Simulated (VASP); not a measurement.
## Ta: pressure against volume scale, fitted and tested on a withheld row

System: Ta, 1 Ta in the cell, space group Im-3m. From the study “Ta: structure and properties in VASP”.

Method: PBEsol; plane waves and PAW (Ta_pv) (VASP 6.6.1). Settings shared by all rows: PAW datasets (Ta_pv), PAW release PBE 64, 9×9×9 k-mesh, ENCUT 400 eV, ISMEAR 1, SIGMA 0.2 eV. Spin-orbit coupling is left out, and with elements this heavy it would split and shift bands near the Fermi level. The k-sampling is coarse for a metal, so the Fermi level, pressures and the shape of the cell carry errors. All values are for a static lattice at zero temperature.

Results; the value marked ? is withheld:

| volume scale | pressure (GPa) |
| --- | --- |
| 0.94 | 11.25 |
| 0.96 | ? |
| 0.98 | 2.00 |
| 1 | -1.88 |
| 1.02 | -5.41 |
| 1.04 | -8.65 |
| 1.06 | -11.64 |

**Question.** Choose a law, fit it, and give the withheld pressure (volume scale = 0.96).

**Law.** The bulk modulus is B = −dP/d ln V, and it changes with volume, so the pressure is fitted as a parabola in u = ln(V/1). In symbols, P = c0 + c1 u + c2 u², with pressure in GPa.

**Fit.** Least squares on 6 rows gives c0 = -1.8802, c1 = -188.524 and c2 = 375.402.

| volume scale | u | computed | fit | computed − fit |
| --- | --- | --- | --- | --- |
| 0.94 | -0.061875 | 11.25 | 11.222 | 0.028 |
| 0.98 | -0.020203 | 2.00 | 2.082 | -0.082 |
| 1 | 0 | -1.88 | -1.880 | 0.000 |
| 1.02 | 0.019803 | -5.41 | -5.466 | 0.056 |
| 1.04 | 0.039221 | -8.65 | -8.697 | 0.047 |
| 1.06 | 0.058269 | -11.64 | -11.591 | -0.049 |

At V = 1, where u = 0, the slope gives B = −dP/d ln V = 189 GPa. The fit crosses zero pressure at u = -0.00978, V = 0.9903.

**Prediction.** At volume scale = 0.96, u = -0.040822, so the law predicts 6.441 GPa. The computed value is 6.33 GPa, 0.111 below the prediction (1.7 % of it). The row lies between fitted rows, so this is an interpolation. The miss is 2.2 times the rms residual of the fit, 0.050.

Wall times in the study that this comes from, which may hold more runs than are used here (VASP, SCF, PBEsol, Ta, 1 atom, k-mesh 9×9×9, cutoff 400 eV): 5 runs, 2 to 2.6 s each, on 2 MPI ranks of Intel Xeon 6975P-C (Granite Rapids), shared host.

[Hosts, paths, dates, database ids (printed as entryN), source tags and the programs' standing remarks are cut or masked in the printed files.]

[A measured line is paired with the nearest computed mode of its activity, which favours agreement.]

[In band tables of VASP the shares of atoms and orbitals are scaled to a sum of 1 inside the atoms' spheres.]
